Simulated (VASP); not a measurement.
Here is a VASP 6.6.1 calculation.

The input INCAR:

```
PREC = Accurate
ENCUT = 520
EDIFF = 1E-6
ISMEAR = 0
SIGMA = 0.1
LREAL = F
LASPH = T
NELM = 150
ALGO = Normal
ISIF = 2
LWAVE = F
LCHARG = T
ISPIN = 2
MAGMOM = 0 0 0 0
LORBIT = 11
GGA = PE
LELF = T
LVHAR = T
NBANDS = 28
```

KPOINTS

```
regular mesh
0
Gamma
  4 4 4
```

Contents of POSCAR:

```
LiIn
1.0
    0.0000000000      3.3930000000      3.3930000000
    3.3930000000      0.0000000000      3.3930000000
    3.3930000000      3.3930000000      0.0000000000
Li In
2 2
Direct
    0.0000000000      0.0000000000      0.0000000000
    0.2500000000      0.2500000000      0.2500000000
    0.5000000000      0.5000000000      0.5000000000
    0.7500000000      0.7500000000      0.7500000000
```

Potentials or basis: VASP PAW PBE potentials, release 64 (Li_sv, In_d).

Run with:

```sh
$ cat potpaw_PBE.64/Li_sv/POTCAR potpaw_PBE.64/In_d/POTCAR > POTCAR
$ mpirun -np 1 vasp_std > vasp.out
```

Question: What does it give for the band gap on the k mesh?

Answer: None (metal or under the smearing width).

Question: Estimate the net moment.

Answer: 0.00 μB per cell.

Caveat: the k mesh is coarse (spacing up to 0.40 Å⁻¹), so the values aren't converged.

Run time: the PBE single point behind this (4 atoms in its input) took 25 s on one MPI rank of Intel Xeon 6975P-C (Granite Rapids). The host was shared with other jobs, which can slow a run.
